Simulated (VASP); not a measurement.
# LiMg (Cm) in VASP: a series of runs, part 2 of 2

VASP 6.6.1.

## 4. Electric field gradients, r2SCAN (shortest bond scaled by 0.64)

Contents of POSCAR:

```
LiMg
1.0
    3.3781850000      0.0000000000      0.0000000000
    0.0000000000      3.3781850000      0.0000000000
    0.0000000000      0.0000000000      3.5526100000
Li Mg
1 1
Direct
   -0.0900000000     -0.0900000000     -0.0900000000
    0.5900000000      0.5900000000      0.5900000000
```

Contents of INCAR.step1:

```
SYSTEM = LiMg
PREC = Accurate
ENCUT = 520
ISMEAR = -1
SIGMA = 0.05
LREAL = .False.
LASPH = .True.
NELM = 80
NBANDS = 10
GGA = PE
ALGO = Normal
EDIFF = 1E-4
LWAVE = .True.
LCHARG = .False.
```

Contents of INCAR.step2:

```
SYSTEM = LiMg
PREC = Accurate
ENCUT = 520
EDIFF = 1E-8
ISMEAR = -1
SIGMA = 0.05
LREAL = .False.
LASPH = .True.
NELM = 80
ALGO = Normal
ISIF = 2
LWAVE = .False.
LCHARG = .False.
METAGGA = R2SCAN
LMIXTAU = .True.
LEFG = .True.
NBANDS = 10
ISTART = 1
```

Contents of KPOINTS:

```
Automatic mesh
0
Gamma
  9 9 9
  0 0 0
```

Potentials or basis: VASP PAW PBE potentials, release 64 (Li_sv, Mg).

On the command line:

```console
> cat potpaw_PBE.64/Li_sv/POTCAR potpaw_PBE.64/Mg/POTCAR > POTCAR
> cp INCAR.step1 INCAR
> mpirun -np 1 vasp_std > vasp.out
> cp INCAR.step2 INCAR
> mpirun -np 1 vasp_std > vasp.out
```

OUTCAR:

```text
SYSTEM = LiMg
   PREC = Accurate
   ENCUT = 520
   EDIFF = 1E-8
   ISMEAR = -1
   LREAL = .False.
   LASPH = .True.
   NELM = 80
   ISIF = 2
   METAGGA = R2SCAN
   ISTART = 1

 ion  position               nearest neighbor table
   1  0.910  0.910  0.910-   2 1.91   2 2.78   2 2.78   2 2.86
   2  0.590  0.590  0.590-   1 1.91   1 2.78   1 2.78   1 2.86

  LATTYP: Found a simple tetragonal cell.
 ALAT       =     3.3781850000
 C/A-ratio  =     1.0516327555

  Lattice vectors:

 A1 = (   3.3781850000,   0.0000000000,   0.0000000000)
 A2 = (   0.0000000000,   3.3781850000,   0.0000000000)
 A3 = (   0.0000000000,   0.0000000000,   3.5526100000)

Analysis of symmetry for initial positions (statically):
=====================================================================
 Subroutine PRICEL returns:
 Original cell was already a primitive cell.

 Routine SETGRP: Setting up the symmetry group for a
 simple tetragonal supercell.

 Subroutine GETGRP returns: Found  2 space group operations
 (whereof  2 operations were pure point group operations)
 out of a pool of 16 trial point group operations.

The static configuration has the point symmetry C_1h.

Analysis of symmetry for dynamics (positions and initial velocities):
=====================================================================
 Subroutine PRICEL returns:
 Original cell was already a primitive cell.

 Routine SETGRP: Setting up the symmetry group for a
 simple tetragonal supercell.

 Subroutine GETGRP returns: Found  2 space group operations
 (whereof  2 operations were pure point group operations)
 out of a pool of 16 trial point group operations.

The dynamic configuration has the point symmetry C_1h.
[... 456 lines left out ...]
      2       0.6471      2.00000
      3       1.1277      1.99997
      4       3.2499      0.00000
      5       4.4109      0.00000
      6      10.5452      0.00000
      7      12.5126      0.00000
      8      12.7769      0.00000
      9      14.3704      0.00000
     10      14.4318      0.00000

 [... further k-points ...]

------------------------ aborting loop because EDIFF is reached ----------------------------------------

  FORCE on cell =-STRESS in cart. coord.  units (eV):
  Direction    XX          YY          ZZ          XY          YZ          ZX
  --------------------------------------------------------------------------------------
  -------------------------------------------------------------------------------------
  Total        1.8209454      1.8209454      2.1156607      1.7322475      1.9577874      1.9578408
  in kB       71.9603258     71.9603258     83.6069182     68.4551519     77.3680625     77.3701719
  external PRESSURE =      75.8425233 kB  Pullay stress =       0.0000000 kB

 VOLUME and BASIS-vectors are now :
 -----------------------------------------------------------------------------
  energy-cutoff  :      520.00
  volume of cell :       40.54
      direct lattice vectors                 reciprocal lattice vectors
     3.378185000  0.000000000  0.000000000     0.296016944  0.000000000  0.000000000
     0.000000000  3.378185000  0.000000000     0.000000000  0.296016944  0.000000000
     0.000000000  0.000000000  3.552610000     0.000000000  0.000000000  0.281483191

 POSITION                                       TOTAL-FORCE (eV/Angst)
 -----------------------------------------------------------------------------------
      3.07415      3.07415      3.23288         2.495383      2.495383      2.751784
      1.99313      1.99313      2.09604        -2.495383     -2.495383     -2.751784
 -----------------------------------------------------------------------------------
    total drift:                               -0.013567     -0.013567      0.017467

  FREE ENERGIE OF THE ION-ELECTRON SYSTEM (eV)
  ---------------------------------------------------
  free  energy   TOTEN  =        -4.8066634457 eV

  energy  without entropy=       -4.7979431714  energy(sigma->0) =       -4.80230331

 Electric field gradients (V/A^2)
---------------------------------------------------------------------
 ion       V_xx      V_yy      V_zz      V_xy      V_xz      V_yz
---------------------------------------------------------------------
   1      -0.065    -0.065     0.129     2.308     2.468     2.468
   2      -0.644    -0.644     1.288     6.395     7.232     7.232
---------------------------------------------------------------------

 Electric field gradients after diagonalization (V/A^2)
 (convention: |V_zz| > |V_xx| > |V_yy|)
----------------------------------------------------------------------
 ion       V_xx      V_yy      V_zz     asymmetry (V_yy - V_xx)/ V_zz
----------------------------------------------------------------------
   1      -2.461    -2.372     4.833       0.018
   2      -7.039    -6.948    13.987       0.006
----------------------------------------------------------------------

           NMR quadrupolar parameters

 Cq : quadrupolar parameter    Cq=e*Q*V_zz/h
 eta: asymmetry parameters     (V_yy - V_xx)/ V_zz
 Q  : nuclear electric quadrupole moment in mb (millibarn)
----------------------------------------------------------------------
 ion       Cq(MHz)       eta       Q (mb)
----------------------------------------------------------------------
   1       0.012       0.018       1.000
   2       0.034       0.006       1.000
----------------------------------------------------------------------
```

It took 3.4 min on 1 thread of Intel Xeon 6975P-C (Granite Rapids), shared host; peak memory 0.22 GiB.

Results:

| Quantity | Value |
| --- | --- |
| Free energy | -4.8067 eV |
| Largest force | 4.475 eV/Å |
| Band gap on the k mesh | zero (an odd number of electrons rules out a gap without spin polarisation) |
| Largest electric field gradient by atom | Li +4.8; Mg +14.0 V/Å² |

Forces on the atoms (eV/Å):
```
Li   2.495  2.495  2.752
Mg  -2.495 -2.495 -2.752
```

Electric field gradients, principal values (V/Å²):
| atom | least | middle | greatest (by size) |
| --- | --- | --- | --- |
| 1 Li | -2.372 | -2.461 | 4.833 |
| 2 Mg | -6.948 | -7.039 | 13.987 |

Caveat: the cell differs from its parent crystal (shortest bond scaled by 0.64); the cutoff is under 1.25 times the usual one of these potentials, so pressure, stress and relaxed cells hold a basis-set (Pulay) error; without QUAD_EFG the Cq values of the log hold for a quadrupole moment of 1 mb, not for the nuclei; the PAW data sets were made with another functional, which shifts forces and pressure a little.

## 5. Electric field gradients, r2SCAN (shortest bond scaled by 0.58)

Contents of POSCAR:

```
LiMg
1.0
    3.3781850000      0.0000000000      0.0000000000
    0.0000000000      3.3781850000      0.0000000000
    0.0000000000      0.0000000000      3.5526100000
Li Mg
1 1
Direct
   -0.1050000000     -0.1050000000     -0.1050000000
    0.6050000000      0.6050000000      0.6050000000
```

Contents of INCAR.step1:

```
  PREC = Accurate
  ENCUT = 520
  ISMEAR = -1
  SIGMA = 0.05
  LREAL = F
  LASPH = T
  NELM = 60
  NBANDS = 10
  GGA = PE
  ALGO = Normal
  EDIFF = 1E-4
  LWAVE = T
  LCHARG = F
```

Contents of INCAR.step2:

```
  PREC = Accurate
  ENCUT = 520
  EDIFF = 1E-8
  ISMEAR = -1
  SIGMA = 0.05
  LREAL = F
  LASPH = T
  NELM = 60
  ALGO = Normal
  ISIF = 2
  LWAVE = F
  LCHARG = F
  METAGGA = R2SCAN
  LMIXTAU = T
  LEFG = T
  NBANDS = 10
  ISTART = 1
```

Contents of KPOINTS:

```
regular mesh
0
Gamma
  9 9 9
```

Potentials or basis: VASP PAW PBE potentials, release 64 (Li_sv, Mg).

On the command line:

```console
> cat potpaw_PBE.64/Li_sv/POTCAR potpaw_PBE.64/Mg/POTCAR > POTCAR
> cp INCAR.step1 INCAR
> mpirun -np 1 vasp_std > vasp.out
> cp INCAR.step2 INCAR
> mpirun -np 1 vasp_std > vasp.out
```

OUTCAR:

```text
PREC = Accurate
   ENCUT = 520
   EDIFF = 1E-8
   ISMEAR = -1
   LREAL = F
   LASPH = T
   NELM = 60
   ISIF = 2
   METAGGA = R2SCAN
   ISTART = 1

 ion  position               nearest neighbor table
   1  0.895  0.895  0.895-   2 1.73   2 2.79   2 2.79   2 2.88
   2  0.605  0.605  0.605-   1 1.73   1 2.79   1 2.79   1 2.88

  LATTYP: Found a simple tetragonal cell.
 ALAT       =     3.3781850000
 C/A-ratio  =     1.0516327555

  Lattice vectors:

 A1 = (   3.3781850000,   0.0000000000,   0.0000000000)
 A2 = (   0.0000000000,   3.3781850000,   0.0000000000)
 A3 = (   0.0000000000,   0.0000000000,   3.5526100000)

Analysis of symmetry for initial positions (statically):
=====================================================================
 Subroutine PRICEL returns:
 Original cell was already a primitive cell.

 Routine SETGRP: Setting up the symmetry group for a
 simple tetragonal supercell.

 Subroutine GETGRP returns: Found  2 space group operations
 (whereof  2 operations were pure point group operations)
[... 500 lines left out ...]
     3.378185000  0.000000000  0.000000000     0.296016944  0.000000000  0.000000000
     0.000000000  3.378185000  0.000000000     0.000000000  0.296016944  0.000000000
     0.000000000  0.000000000  3.552610000     0.000000000  0.000000000  0.281483191

 POSITION                                       TOTAL-FORCE (eV/Angst)
 -----------------------------------------------------------------------------------
      3.02348      3.02348      3.17959         3.447064      3.447064      3.766627
      2.04380      2.04380      2.14933        -3.447064     -3.447064     -3.766627
 -----------------------------------------------------------------------------------
    total drift:                               -0.003202     -0.003202      0.015031

  FREE ENERGIE OF THE ION-ELECTRON SYSTEM (eV)
  ---------------------------------------------------
  free  energy   TOTEN  =        -3.8640439022 eV

  energy  without entropy=       -3.8562186150  energy(sigma->0) =       -3.86013126

 Electric field gradients (V/A^2)
---------------------------------------------------------------------
 ion       V_xx      V_yy      V_zz      V_xy      V_xz      V_yz
---------------------------------------------------------------------
   1      -0.114    -0.114     0.228     3.813     3.988     3.988
   2      -0.978    -0.978     1.956    10.810    11.594    11.594
---------------------------------------------------------------------

 Electric field gradients after diagonalization (V/A^2)
 (convention: |V_zz| > |V_xx| > |V_yy|)
----------------------------------------------------------------------
 ion       V_xx      V_yy      V_zz     asymmetry (V_yy - V_xx)/ V_zz
----------------------------------------------------------------------
   1      -3.938    -3.927     7.865       0.001
   2     -11.788   -10.969    22.757       0.036
----------------------------------------------------------------------

           NMR quadrupolar parameters

 Cq : quadrupolar parameter    Cq=e*Q*V_zz/h
 eta: asymmetry parameters     (V_yy - V_xx)/ V_zz
 Q  : nuclear electric quadrupole moment in mb (millibarn)
----------------------------------------------------------------------
 ion       Cq(MHz)       eta       Q (mb)
----------------------------------------------------------------------
   1       0.019       0.001       1.000
   2       0.055       0.036       1.000
----------------------------------------------------------------------
```

OUTCAR.step1:

```text
PREC = Accurate
   ENCUT = 520
   ISMEAR = -1
   LREAL = F
   LASPH = T
   NELM = 60
[... 532 lines left out ...]
 -----------------------------------------------------------------------------------
      3.02348      3.02348      3.17959         3.479106      3.479106      3.781076
      2.04380      2.04380      2.14933        -3.479106     -3.479106     -3.781076
 -----------------------------------------------------------------------------------
    total drift:                                0.003770      0.003770      0.001033

  FREE ENERGIE OF THE ION-ELECTRON SYSTEM (eV)
  ---------------------------------------------------
  free  energy   TOTEN  =        -0.8532155966 eV

  energy  without entropy=       -0.8442146260  energy(sigma->0) =       -0.84871511
```

OSZICAR.step1:

```text
N       E                     dE             d eps       ncg     rms          rms(c)
DAV:   1     0.979190488915E+01    0.97919E+01   -0.15519E+03  4100   0.383E+02
DAV:   2     0.783552650800E+00   -0.90084E+01   -0.87180E+01  5198   0.650E+01
DAV:   3    -0.813838795823E+00   -0.15974E+01   -0.15828E+01  6612   0.197E+01
DAV:   4    -0.875886696906E+00   -0.62048E-01   -0.61998E-01  5438   0.435E+00
DAV:   5    -0.876664077533E+00   -0.77738E-03   -0.77734E-03  5292   0.475E-01    0.107E+00
DAV:   6    -0.861591992213E+00    0.15072E-01   -0.83409E-03  4952   0.472E-01    0.680E-01
DAV:   7    -0.853213993176E+00    0.83780E-02   -0.27643E-02  4470   0.105E+00    0.681E-02
DAV:   8    -0.853215596635E+00   -0.16035E-05   -0.37785E-04  5082   0.109E-01
   1 F= -.85321560E+00 E0= -.84871511E+00  d E =-.900097E-02
```

Run time: 3.1 min. Hardware: 1 thread of Intel Xeon 6975P-C (Granite Rapids), shared host; peak memory 0.22 GiB.

What came out:

```yaml
Free_energy: -3.8640 eV
Largest_force: 6.161 eV/Å
Band_gap_on_the_k_mesh: zero (an odd number of electrons rules out a gap without spin polarisation)
Largest_electric_field_gradient_by_atom: Li +7.9; Mg +22.8 V/Å²
```

Forces on the atoms (eV/Å):
```
Li   3.447  3.447  3.767
Mg  -3.447 -3.447 -3.767
```

Electric field gradients, principal values (V/Å²):
| atom | least | middle | greatest (by size) |
| --- | --- | --- | --- |
| 1 Li | -3.927 | -3.938 | 7.865 |
| 2 Mg | -10.969 | -11.788 | 22.757 |

Caveat: the cell differs from its parent crystal (shortest bond scaled by 0.58); the cutoff is under 1.25 times the usual one of these potentials, so pressure, stress and relaxed cells hold a basis-set (Pulay) error; atoms lie so close that the PAW spheres overlap strongly, which falsifies energies and pressures; without QUAD_EFG the Cq values of the log hold for a quadrupole moment of 1 mb, not for the nuclei; the PAW data sets were made with another functional, which shifts forces and pressure a little.

## 6. Summary

| cell | gap on the mesh (eV) | largest force (eV/Å) |
| --- | --- | --- |
| as given, shortest bond scaled by 0.82 | none | 1.43 |
| as given, shortest bond scaled by 0.7 | none | 3.19 |
| as given, shortest bond scaled by 0.64 | none | 4.48 |
| as given, shortest bond scaled by 0.58 | none | 6.16 |

Alike in all rows: task electric field gradients; level r2SCAN; potentials or basis VASP PAW PBE potentials, release 64 (Li_sv, Mg); no spin polarisation; k mesh 9 × 9 × 9; cutoff (eV) 520; smearing fermi-dirac 0.05 eV.

Caveats: the cutoff is under 1.25 times the usual one of these potentials, so pressure, stress and relaxed cells hold a basis-set (Pulay) error; the PAW data sets were made with another functional, which shifts forces and pressure a little; atoms lie so close that the PAW spheres overlap strongly, which falsifies energies and pressures (at least some runs).

Absolute energies hang on the potentials; compare differences alone.
